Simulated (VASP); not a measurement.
# Shielding tensors and field gradients of TlF, part 2 of 2

Aim: NMR shielding tensors and field gradients of TlF. The cell has space group Fmmm. The start is a cell from a database of measured crystal structures.

VASP 6.6.1, plane waves and PAW; the level of theory is named at each step.

So far. Step 2 (Ground state): The cell has a gap of 1.75 eV on this mesh and a pressure of -2.0 GPa, which holds the misfit of the given cell and coordinates with this functional, and any error of cutoff, mesh and data sets. Spin-orbit coupling is left out, which can shift or reorder these edges.

The database entry behind the starting cell is an old determination (1935), so it need not match the best structure at ambient conditions.

## (3) Shielding tensors

This step: chemical shifts by linear response (GIPAW), LDA; plane waves and PAW (Tl_d, F) (VASP 6.6.1).

LCHIMAG computes the induced currents by linear response. It needs tightly converged orbitals and a cutoff well above the default; LEFG adds the field gradients at no cost.

File INCAR:

```
SYSTEM = TlF
PREC = Accurate
ENCUT = 560
EDIFF = 1E-09
NELM = 100
ISMEAR = 0
SIGMA = 0.01
LREAL = .FALSE.
ALGO = Normal
GGA = CA
NBANDS = 16
LWAVE = .FALSE.
LCHARG = .FALSE.
KPAR = 8
LCHIMAG = .TRUE.
LEFG = .TRUE.
DQ = 0.001
ICHIBARE = 1
LNMR_SYM_RED = .TRUE.
```

File POSCAR:

```
TlF
1.0
    0.0000000000      2.7475000000      3.0400000000
    2.5900000000      0.0000000000      3.0400000000
    2.5900000000      2.7475000000      0.0000000000
Tl F
1 1
Direct
    0.0000000000      0.0000000000      0.0000000000
    0.5000000000      0.5000000000      0.5000000000
```

File KPOINTS:

```
Automatic mesh
0
Gamma
14 14 14
0 0 0
```

Potentials, in the order of the species: Tl_d and F (LDA family, release 64).

Run with:

```bash
> mpirun -np 8 vasp_std
```

The program printed:

```text
[banner, memory and clock lines left out]
running    8 mpi-ranks, on    1 nodes
 distrk:  each k-point on    1 cores,    8 groups
 distr:  one band on    1 cores,    1 groups

 POSCAR found type information on POSCAR TlF
 POSCAR found :  2 types and       2 ions
 [... a notice as in an earlier step ...]

 LDA part: xc-table for (Slater(with rela. corr.)+CA(PZ))
 , standard interpolation
 POSCAR, INCAR and KPOINTS ok, starting setup
 FFT: planning ... GRIDC
 FFT: planning ... GRID_SOFT
 FFT: planning ... GRID
 WAVECAR not read
 entering main loop
       N       E                     dE             d eps       ncg     rms          rms(c)
DAV:   1     0.103867383433E+03    0.10387E+03   -0.11482E+04 14168   0.122E+03
DAV:   2    -0.668826310543E+01   -0.11056E+03   -0.10713E+03 16472   0.277E+02
DAV:   3    -0.954656979342E+01   -0.28583E+01   -0.28551E+01 16600   0.424E+01
DAV:   4    -0.955964108400E+01   -0.13071E-01   -0.13071E-01 17816   0.312E+00
DAV:   5    -0.955975179747E+01   -0.11071E-03   -0.11071E-03 17352   0.285E-01    0.600E+00
DAV:   6    -0.844395321170E+01    0.11158E+01   -0.47353E+00 13904   0.194E+01    0.347E+00
DAV:   7    -0.839746831736E+01    0.46485E-01   -0.36769E-01 14824   0.419E+00    0.168E+00
DAV:   8    -0.836469371694E+01    0.32775E-01   -0.81245E-02 15448   0.246E+00    0.295E-01
DAV:   9    -0.836416042981E+01    0.53329E-03   -0.52859E-03 17352   0.467E-01    0.967E-02
DAV:  10    -0.836431587512E+01   -0.15545E-03   -0.58589E-04 15680   0.185E-01    0.413E-02
DAV:  11    -0.836424210506E+01    0.73770E-04   -0.14507E-04 15992   0.874E-02    0.107E-02
DAV:  12    -0.836423996208E+01    0.21430E-05   -0.11205E-05 15368   0.250E-02    0.447E-03
DAV:  13    -0.836423949679E+01    0.46529E-06   -0.39847E-06 17648   0.133E-02    0.246E-03
DAV:  14    -0.836423942165E+01    0.75142E-07   -0.80555E-07 15360   0.574E-03    0.370E-04
DAV:  15    -0.836423942183E+01   -0.17781E-09   -0.25894E-08 15968   0.108E-03    0.215E-04
DAV:  16    -0.836423942156E+01    0.26557E-09   -0.22358E-09 16312   0.398E-04
ion   1
     0.0000000     0.0000000     0.0000000    -1.0100635     0.0000000     0.5575613
     0.0000685     0.0000000     0.0000000    -1.0100635     0.0000000     0.5575613
     0.0000943     0.0000000     0.0000000    -1.0100635     0.0000000     0.5575613
     0.0001298     0.0000000     0.0000000    -1.0100635     0.0000000     0.5575612
     0.0001788     0.0000000     0.0000000    -1.0100634     0.0000000     0.5575612

     0.0000000     0.0000000     0.0000000   -94.1364727     0.0000000    52.5717190
     0.0000685     0.0000000     0.0000000   -94.0430986     0.0000000    52.5180955
     0.0000943     0.0000000     0.0000000   -94.0013062     0.0000000    52.4939120
     0.0001298     0.0000000     0.0000000   -93.9392738     0.0000000    52.4578973
     0.0001788     0.0000000     0.0000000   -93.8476393     0.0000000    52.4045124

ion   2
     0.0000000     0.0000000     0.0000000     0.0559990     0.0000000     0.1217752
     0.0000310     0.0000000     0.0000000     0.0559990     0.0000000     0.1217752
     0.0000427     0.0000000     0.0000000     0.0559990     0.0000000     0.1217752
     0.0000588     0.0000000     0.0000000     0.0559990     0.0000000     0.1217752
     0.0000810     0.0000000     0.0000000     0.0559990     0.0000000     0.1217752

     0.0000000     0.0000000     0.0000000     0.6135315     0.0000000     0.2545860
     0.0000310     0.0000000     0.0000000     0.6135313     0.0000000     0.2545860
     0.0000427     0.0000000     0.0000000     0.6135311     0.0000000     0.2545859
     0.0000588     0.0000000     0.0000000     0.6135308     0.0000000     0.2545858
     0.0000810     0.0000000     0.0000000     0.6135303     0.0000000     0.2545857

   1 F= -.83642394E+01 E0= -.83642394E+01  d E =-.352634E-37
DAV:   1    -0.116069755910E+03   -0.11607E+03    0.00000E+00     0   0.000E+00
DAV:   2    -0.116069755910E+03    0.00000E+00    0.00000E+00     0   0.000E+00
BDIR= 1  IDIR= 2  IQ= -1
DAV:   1    -0.232138931367E+03   -0.23214E+03   -0.25484E-02 16008   0.989E-01
DAV:   2    -0.232138993251E+03   -0.61884E-04   -0.61884E-04 15208   0.184E-01
DAV:   3    -0.232138993500E+03   -0.24921E-06   -0.24921E-06 18584   0.127E-02
DAV:   4    -0.232138993503E+03   -0.28326E-08   -0.28333E-08 16936   0.132E-03
DAV:   5    -0.232138993503E+03   -0.52637E-10   -0.40432E-10 15000   0.151E-04
       N       E                     dE             d eps       ncg     rms
RMM:   1    -0.760836334371E+02   -0.76084E+02   -0.10755E+02 26196   0.643E+01
RMM:   2    -0.783358745566E+02   -0.22522E+01   -0.77015E+00 27671   0.730E+00
RMM:   3    -0.784842123055E+02   -0.14834E+00   -0.23324E-01 27649   0.103E+00
RMM:   4    -0.784908866372E+02   -0.66743E-02   -0.22290E-02 27673   0.210E-01
RMM:   5    -0.784914078868E+02   -0.52125E-03   -0.11361E-03 27639   0.462E-02
RMM:   6    -0.784914402087E+02   -0.32322E-04   -0.11322E-04 27418   0.109E-02
RMM:   7    -0.784914436963E+02   -0.34876E-05   -0.72269E-06 24707   0.279E-03
RMM:   8    -0.784914439699E+02   -0.27361E-06   -0.89105E-07 19216   0.761E-04
RMM:   9    -0.784914440051E+02   -0.35219E-07   -0.70170E-08 17065   0.239E-04
RMM:  10    -0.784914440082E+02   -0.30891E-08   -0.96560E-09 15631   0.969E-05
RMM:  11    -0.784914440086E+02   -0.42215E-09   -0.85126E-10 14448   0.582E-05
BDIR= 1  IDIR= 2  IQ=  0
DAV:   1    -0.232139608957E+03   -0.23214E+03   -0.95543E-10  8584   0.229E-04
DAV:   2    -0.232139608957E+03   -0.24727E-11   -0.35562E-11  8088   0.441E-05
       N       E                     dE             d eps       ncg     rms
RMM:   1    -0.760877326312E+02   -0.76088E+02   -0.10757E+02 26197   0.643E+01
RMM:   2    -0.783363976254E+02   -0.22487E+01   -0.76780E+00 27658   0.730E+00
RMM:   3    -0.784837298908E+02   -0.14733E+00   -0.23060E-01 27703   0.103E+00
RMM:   4    -0.784903803528E+02   -0.66505E-02   -0.22092E-02 27819   0.210E-01
RMM:   5    -0.784909011895E+02   -0.52084E-03   -0.11240E-03 27865   0.461E-02
RMM:   6    -0.784909333082E+02   -0.32119E-04   -0.11169E-04 27618   0.109E-02
RMM:   7    -0.784909368048E+02   -0.34966E-05   -0.71590E-06 24916   0.280E-03
RMM:   8    -0.784909370786E+02   -0.27378E-06   -0.88776E-07 19418   0.763E-04
RMM:   9    -0.784909371134E+02   -0.34750E-07   -0.68202E-08 17264   0.239E-04
RMM:  10    -0.784909371164E+02   -0.30024E-08   -0.93593E-09 15907   0.969E-05
RMM:  11    -0.784909371168E+02   -0.40717E-09   -0.81550E-10 14801   0.582E-05
BDIR= 1  IDIR= 2  IQ=  1
DAV:   1    -0.232140162277E+03   -0.23214E+03   -0.25476E-02 16008   0.989E-01
DAV:   2    -0.232140224105E+03   -0.61828E-04   -0.61828E-04 15160   0.184E-01
[...]
N       E                     dE             d eps       ncg     rms
RMM:   1    -0.758803569454E+02   -0.75880E+02   -0.11399E+02 26066   0.646E+01
RMM:   2    -0.784165647777E+02   -0.25362E+01   -0.75122E+00 27584   0.746E+00
RMM:   3    -0.785897406268E+02   -0.17318E+00   -0.26768E-01 27658   0.110E+00
RMM:   4    -0.785985767520E+02   -0.88361E-02   -0.25891E-02 27773   0.235E-01
RMM:   5    -0.785992376032E+02   -0.66085E-03   -0.13045E-03 27589   0.498E-02
RMM:   6    -0.785992854449E+02   -0.47842E-04   -0.15066E-04 27595   0.129E-02
RMM:   7    -0.785992901362E+02   -0.46913E-05   -0.10174E-05 24600   0.306E-03
RMM:   8    -0.785992905479E+02   -0.41167E-06   -0.12639E-06 19225   0.857E-04
RMM:   9    -0.785992905930E+02   -0.45141E-07   -0.10191E-07 17199   0.255E-04
RMM:  10    -0.785992905975E+02   -0.44186E-08   -0.13052E-08 15718   0.102E-04
RMM:  11    -0.785992905980E+02   -0.51935E-09   -0.11281E-09 14695   0.600E-05
BDIR= 3  IDIR= 1  IQ=  0
DAV:   1    -0.232139608957E+03   -0.23214E+03   -0.95542E-10  8584   0.229E-04
DAV:   2    -0.232139608957E+03   -0.89244E-11   -0.35582E-11  8088   0.441E-05
       N       E                     dE             d eps       ncg     rms
RMM:   1    -0.758848840420E+02   -0.75885E+02   -0.11404E+02 26055   0.646E+01
RMM:   2    -0.784157926227E+02   -0.25309E+01   -0.74641E+00 27549   0.746E+00
RMM:   3    -0.785880292747E+02   -0.17224E+00   -0.26365E-01 27713   0.110E+00
RMM:   4    -0.785970610055E+02   -0.90317E-02   -0.26383E-02 27888   0.237E-01
RMM:   5    -0.785977412498E+02   -0.68024E-03   -0.13252E-03 27813   0.501E-02
RMM:   6    -0.785977907209E+02   -0.49471E-04   -0.15111E-04 27794   0.130E-02
RMM:   7    -0.785977957275E+02   -0.50066E-05   -0.10569E-05 24797   0.312E-03
RMM:   8    -0.785977961800E+02   -0.45248E-06   -0.13179E-06 19389   0.883E-04
RMM:   9    -0.785977962316E+02   -0.51655E-07   -0.11024E-07 17320   0.265E-04
RMM:  10    -0.785977962369E+02   -0.52973E-08   -0.15123E-08 15934   0.106E-04
RMM:  11    -0.785977962375E+02   -0.58357E-09   -0.11853E-09 14995   0.611E-05
BDIR= 3  IDIR= 1  IQ=  1
DAV:   1    -0.232146356622E+03   -0.23215E+03   -0.26187E-02 16304   0.990E-01
DAV:   2    -0.232146422184E+03   -0.65562E-04   -0.65562E-04 15032   0.187E-01
DAV:   3    -0.232146422436E+03   -0.25153E-06   -0.25153E-06 18856   0.128E-02
DAV:   4    -0.232146422439E+03   -0.28256E-08   -0.28353E-08 16880   0.132E-03
DAV:   5    -0.232146422439E+03   -0.42519E-10   -0.41030E-10 15144   0.151E-04
       N       E                     dE             d eps       ncg     rms
RMM:   1    -0.758889174912E+02   -0.75889E+02   -0.11410E+02 26057   0.646E+01
RMM:   2    -0.784139636270E+02   -0.25250E+01   -0.74099E+00 27575   0.746E+00
RMM:   3    -0.785861960412E+02   -0.17223E+00   -0.26332E-01 27681   0.110E+00
RMM:   4    -0.785951628967E+02   -0.89669E-02   -0.26053E-02 27752   0.236E-01
RMM:   5    -0.785958306919E+02   -0.66780E-03   -0.12922E-03 27588   0.498E-02
RMM:   6    -0.785958793900E+02   -0.48698E-04   -0.14776E-04 27582   0.129E-02
RMM:   7    -0.785958843218E+02   -0.49319E-05   -0.10465E-05 24558   0.312E-03
RMM:   8    -0.785958847609E+02   -0.43909E-06   -0.12704E-06 19187   0.881E-04
RMM:   9    -0.785958848107E+02   -0.49741E-07   -0.10550E-07 17151   0.264E-04
RMM:  10    -0.785958848157E+02   -0.50729E-08   -0.14611E-08 15717   0.106E-04
RMM:  11    -0.785958848163E+02   -0.54114E-09   -0.11008E-09 14684   0.602E-05
BDIR= 3  IDIR= 2  IQ= -1
DAV:   1    -0.232138931367E+03   -0.23214E+03   -0.25484E-02 16008   0.989E-01
DAV:   2    -0.232138993251E+03   -0.61884E-04   -0.61884E-04 15208   0.184E-01
DAV:   3    -0.232138993500E+03   -0.24919E-06   -0.24921E-06 18584   0.127E-02
DAV:   4    -0.232138993503E+03   -0.28513E-08   -0.28333E-08 16936   0.132E-03
DAV:   5    -0.232138993503E+03   -0.38085E-10   -0.40436E-10 15000   0.151E-04
       N       E                     dE             d eps       ncg     rms
RMM:   1    -0.757155525236E+02   -0.75716E+02   -0.11633E+02 25970   0.644E+01
RMM:   2    -0.784666354321E+02   -0.27511E+01   -0.83035E+00 27565   0.750E+00
RMM:   3    -0.786827775274E+02   -0.21614E+00   -0.37495E-01 27670   0.114E+00
RMM:   4    -0.786950399712E+02   -0.12262E-01   -0.38836E-02 27789   0.247E-01
RMM:   5    -0.786959924758E+02   -0.95250E-03   -0.20094E-03 27661   0.529E-02
RMM:   6    -0.786960686429E+02   -0.76167E-04   -0.28437E-04 27689   0.139E-02
RMM:   7    -0.786960762237E+02   -0.75808E-05   -0.16876E-05 24495   0.337E-03
RMM:   8    -0.786960769449E+02   -0.72121E-06   -0.28024E-06 19237   0.960E-04
RMM:   9    -0.786960770230E+02   -0.78148E-07   -0.16209E-07 17188   0.280E-04
RMM:  10    -0.786960770306E+02   -0.75663E-08   -0.29482E-08 15711   0.110E-04
RMM:  11    -0.786960770314E+02   -0.81326E-09   -0.15580E-09 14744   0.613E-05
BDIR= 3  IDIR= 2  IQ=  0
DAV:   1    -0.232139608957E+03   -0.23214E+03   -0.95549E-10  8584   0.229E-04
DAV:   2    -0.232139608957E+03   -0.39790E-12   -0.35713E-11  8088   0.441E-05
       N       E                     dE             d eps       ncg     rms
RMM:   1    -0.757178338378E+02   -0.75718E+02   -0.11638E+02 25963   0.644E+01
RMM:   2    -0.784672121700E+02   -0.27494E+01   -0.82711E+00 27526   0.750E+00
RMM:   3    -0.786809649559E+02   -0.21375E+00   -0.36852E-01 27738   0.114E+00
RMM:   4    -0.786931937359E+02   -0.12229E-01   -0.38620E-02 27885   0.246E-01
RMM:   5    -0.786941466128E+02   -0.95288E-03   -0.20188E-03 27864   0.528E-02
RMM:   6    -0.786942217864E+02   -0.75174E-04   -0.27949E-04 27836   0.138E-02
RMM:   7    -0.786942292023E+02   -0.74159E-05   -0.16595E-05 24642   0.333E-03
RMM:   8    -0.786942299083E+02   -0.70604E-06   -0.27545E-06 19380   0.949E-04
RMM:   9    -0.786942299847E+02   -0.76441E-07   -0.16024E-07 17382   0.277E-04
RMM:  10    -0.786942299922E+02   -0.74031E-08   -0.29047E-08 15900   0.109E-04
RMM:  11    -0.786942299930E+02   -0.80215E-09   -0.15545E-09 15059   0.612E-05
BDIR= 3  IDIR= 2  IQ=  1
DAV:   1    -0.232140162277E+03   -0.23214E+03   -0.25476E-02 16008   0.989E-01
DAV:   2    -0.232140224105E+03   -0.61828E-04   -0.61828E-04 15160   0.184E-01
DAV:   3    -0.232140224354E+03   -0.24892E-06   -0.24891E-06 18640   0.127E-02
DAV:   4    -0.232140224357E+03   -0.28159E-08   -0.28256E-08 16840   0.132E-03
DAV:   5    -0.232140224357E+03   -0.51131E-10   -0.40129E-10 15032   0.151E-04
       N       E                     dE             d eps       ncg     rms
RMM:   1    -0.757195824144E+02   -0.75720E+02   -0.11642E+02 25961   0.644E+01
RMM:   2    -0.784670073242E+02   -0.27474E+01   -0.82351E+00 27567   0.750E+00
RMM:   3    -0.786789026180E+02   -0.21190E+00   -0.36494E-01 27678   0.114E+00
RMM:   4    -0.786909574799E+02   -0.12055E-01   -0.38067E-02 27756   0.245E-01
RMM:   5    -0.786918921007E+02   -0.93462E-03   -0.19834E-03 27631   0.524E-02
RMM:   6    -0.786919658727E+02   -0.73772E-04   -0.27463E-04 27638   0.137E-02
RMM:   7    -0.786919731471E+02   -0.72744E-05   -0.16357E-05 24434   0.330E-03
RMM:   8    -0.786919738387E+02   -0.69162E-06   -0.27056E-06 19207   0.941E-04
RMM:   9    -0.786919739137E+02   -0.74978E-07   -0.15879E-07 17198   0.275E-04
RMM:  10    -0.786919739209E+02   -0.72836E-08   -0.28692E-08 15727   0.109E-04
RMM:  11    -0.786919739217E+02   -0.79534E-09   -0.15562E-09 14714   0.612E-05
       N       E                     dE             d eps       ncg     rms
RLQ:   1    -0.365561540878E+01   -0.36556E+01   -0.57268E+00 21219   0.137E+01
RLQ:   2    -0.374208036514E+01   -0.86465E-01   -0.17292E-01 25690   0.227E+00
RLQ:   3    -0.374517911753E+01   -0.30988E-02   -0.52824E-03 25364   0.220E-01
RLQ:   4    -0.374533898125E+01   -0.15986E-03   -0.38663E-04 25764   0.389E-02
RLQ:   5    -0.374535016569E+01   -0.11184E-04   -0.22923E-05 24704   0.805E-03
RLQ:   6    -0.374535098041E+01   -0.81472E-06   -0.23485E-06 23465   0.194E-03
RLQ:   7    -0.374535105731E+01   -0.76899E-07   -0.18440E-07 17248   0.490E-04
RLQ:   8    -0.374535106482E+01   -0.75103E-08   -0.24426E-08 13303   0.159E-04
RLQ:   9    -0.374535106569E+01   -0.86986E-09   -0.23427E-09 11340   0.739E-05
```

It took 9 min on 8 MPI ranks of Intel Xeon 6975P-C (Granite Rapids), shared host; peak memory 14 GiB; 60 min of CPU time.

Parts of OUTCAR (step 3):

```text
The static configuration has the point symmetry D_2h.

 Found    428 irreducible k-points:

   k-points           NKPTS =    428   k-points in BZ     NKDIM =    428   number of bands    NBANDS=     16

   dimension x,y,z NGX =    32 NGY =   32 NGZ =   30
   dimension x,y,z NGXF=    64 NGYF=   64 NGZF=   60

   ENCUT  =  560.0 eV  41.16 Ry    6.42 a.u.   7.91  7.71  7.29*2*pi/ulx,y,z

   NELECT =      20.0000    total number of electrons

  Total        0.2294258     -0.6557744     -1.1626865     -0.0000000      0.0000000      0.0000000
  in kB        8.4959475    -24.2842114    -43.0558487     -0.0000000      0.0000000      0.0000000
  external PRESSURE =     -19.6147042 kB  Pullay stress =       0.0000000 kB

  energy-cutoff  :      560.00
  volume of cell :       43.27
      direct lattice vectors                 reciprocal lattice vectors
     0.000000000  2.747500000  3.040000000    -0.193050193  0.181983621  0.164473684
     2.590000000  0.000000000  3.040000000     0.193050193 -0.181983621  0.164473684
     2.590000000  2.747500000  0.000000000     0.193050193  0.181983621 -0.164473684

 POSITION                                       TOTAL-FORCE (eV/Angst)
 -----------------------------------------------------------------------------------
      0.00000      0.00000      0.00000         0.000000      0.000000      0.000000
      2.59000      2.74750      3.04000        -0.000000     -0.000000      0.000000
 -----------------------------------------------------------------------------------
    total drift:                                0.000000     -0.000000      0.000000

 Electric field gradients after diagonalization (V/A^2)
 (convention: |V_zz| > |V_xx| > |V_yy|)
----------------------------------------------------------------------
 ion       V_xx      V_yy      V_zz     asymmetry (V_yy - V_xx)/ V_zz
----------------------------------------------------------------------
   1    -116.947    -1.979   118.926       0.967
   2       0.874     0.635    -1.509       0.158
----------------------------------------------------------------------

  ORBITAL MAGNETIC SUSCEPTIBILITY, excluding core contribution
 -------------------------------------------------------------
  Approximate magnetic susceptibility, pGv (10^-6 cm^3/mole)
     1        -31.026723          0.000000          0.000000
     2          0.000000        -29.865119          0.000000
     3          0.000000          0.000000        -28.537224
 -------------------------------------------------------------
  Approximate magnetic susceptibility, vGv (10^-6 cm^3/mole)
     1        -25.372079          0.000000          0.000000
     2          0.000000        -24.249030          0.000000
     3          0.000000          0.000000        -23.288131

  CSA tensor (J. Mason, Solid State Nucl. Magn. Reson. 2, 285 (1993))
  for chemical shielding  (including the isotropic core contribution)

  BDIR labels direction of applied magnetic field (i.e. B0)
  For BDIR==1, B0 along x-axis, etc.
  Induced field listed along cartesian directions for each BDIR
 ------------------------------------------------------------------------------------------
                 EXCLUDING G=0 CONTRIBUTION              INCLUDING G=0 CONTRIBUTION
 ------------------------------------------------------------------------------------------
  ion  BDIR            X           Y           Z                X           Y           Z
          (   iso_shield        span        skew ) (   iso_shield        span        skew )
 ------------------------------------------------------------------------------------------
    1     1    9612.4085     -0.0000      0.0000        9626.6539     -0.0000      0.0000
          2       0.0000   9303.2288      0.0000           0.0000   9317.1007      0.0000
          3       0.0000      0.0000   9091.0206           0.0000      0.0000   9104.4655
          (    9335.5526    521.3879      0.1860 ) (    9349.4067    522.1883      0.1856 )

    2     1     120.2480      0.0000      0.0000         134.4934      0.0000      0.0000
          2       0.0000     94.4788      0.0000           0.0000    108.3507      0.0000
          3       0.0000      0.0000    165.1901           0.0000      0.0000    178.6351
          (     126.6390     70.7114      0.2711 ) (     140.4931     70.2844      0.2561 )
 ------------------------------------------------------------------------------------------

[... 3 parts as in an earlier step ...]

[... 2 further parts left out ...]
```

Spin-orbit coupling is left out, which changes shieldings on and beside heavy atoms by much.

This step gave:

- free energy (TOTEN): -8.364 eV
- Fermi energy: 2.285 eV
- pressure: -1.961 GPa
- gap on the k-mesh: 1.748 eV
- least direct gap on the k-mesh: 1.748 eV

Valence and core; the G = 0 term is that of a spherical sample. NMR shielding, by row:

| atom | isotropic shielding (ppm) | span (ppm) | skew | isotropic shielding without the G = 0 term (ppm) |
| --- | --- | --- | --- | --- |
| Tl1 | 9349 | 522.2 | 0.1856 | 9336 |
| F2 | 140.5 | 70.28 | 0.2561 | 126.6 |

Electric field gradients, by row:

| atom | Vxx (V/Å²) | Vyy (V/Å²) | Vzz (V/Å²) | asymmetry |
| --- | --- | --- | --- | --- |
| Tl1 | -116.9 | -1.979 | 118.9 | 0.967 |
| F2 | 0.874 | 0.635 | -1.509 | 0.158 |

## (4) Results

```yaml
tl_isotropic_shielding: 9349.4 ppm
f_isotropic_shielding: 140.5 ppm
```

What this shows: At LDA the isotropic shieldings are Tl 9349.4 ppm; F 140.5 ppm. The widest tensor is that of Tl1, with a span (largest less smallest principal value) of 522 ppm. The largest field gradient is Vzz = 119 V/Å² at Tl1. Shifts were not obtained, since a shift is the shielding of a reference compound, computed alike, less these values. The G = 0 term is the part set by the sample's shape, taken here for a sphere. Spin-orbit effects on the shifts of and near heavy atoms are left out. No finer mesh was run. The cell has space group Fmmm.

[Lines on the potential files, build, host, timing and source positions are cut from VASP's logs without a mark.]

[Logs are printed without paths, hosts, clocks, repeated set-up lines and the standing remarks that a program may print on its own settings, such as how far it seeks lower states.]

[Hosts, paths, dates, database ids (printed as entryN), source tags and the programs' standing remarks are cut or masked in the printed files.]
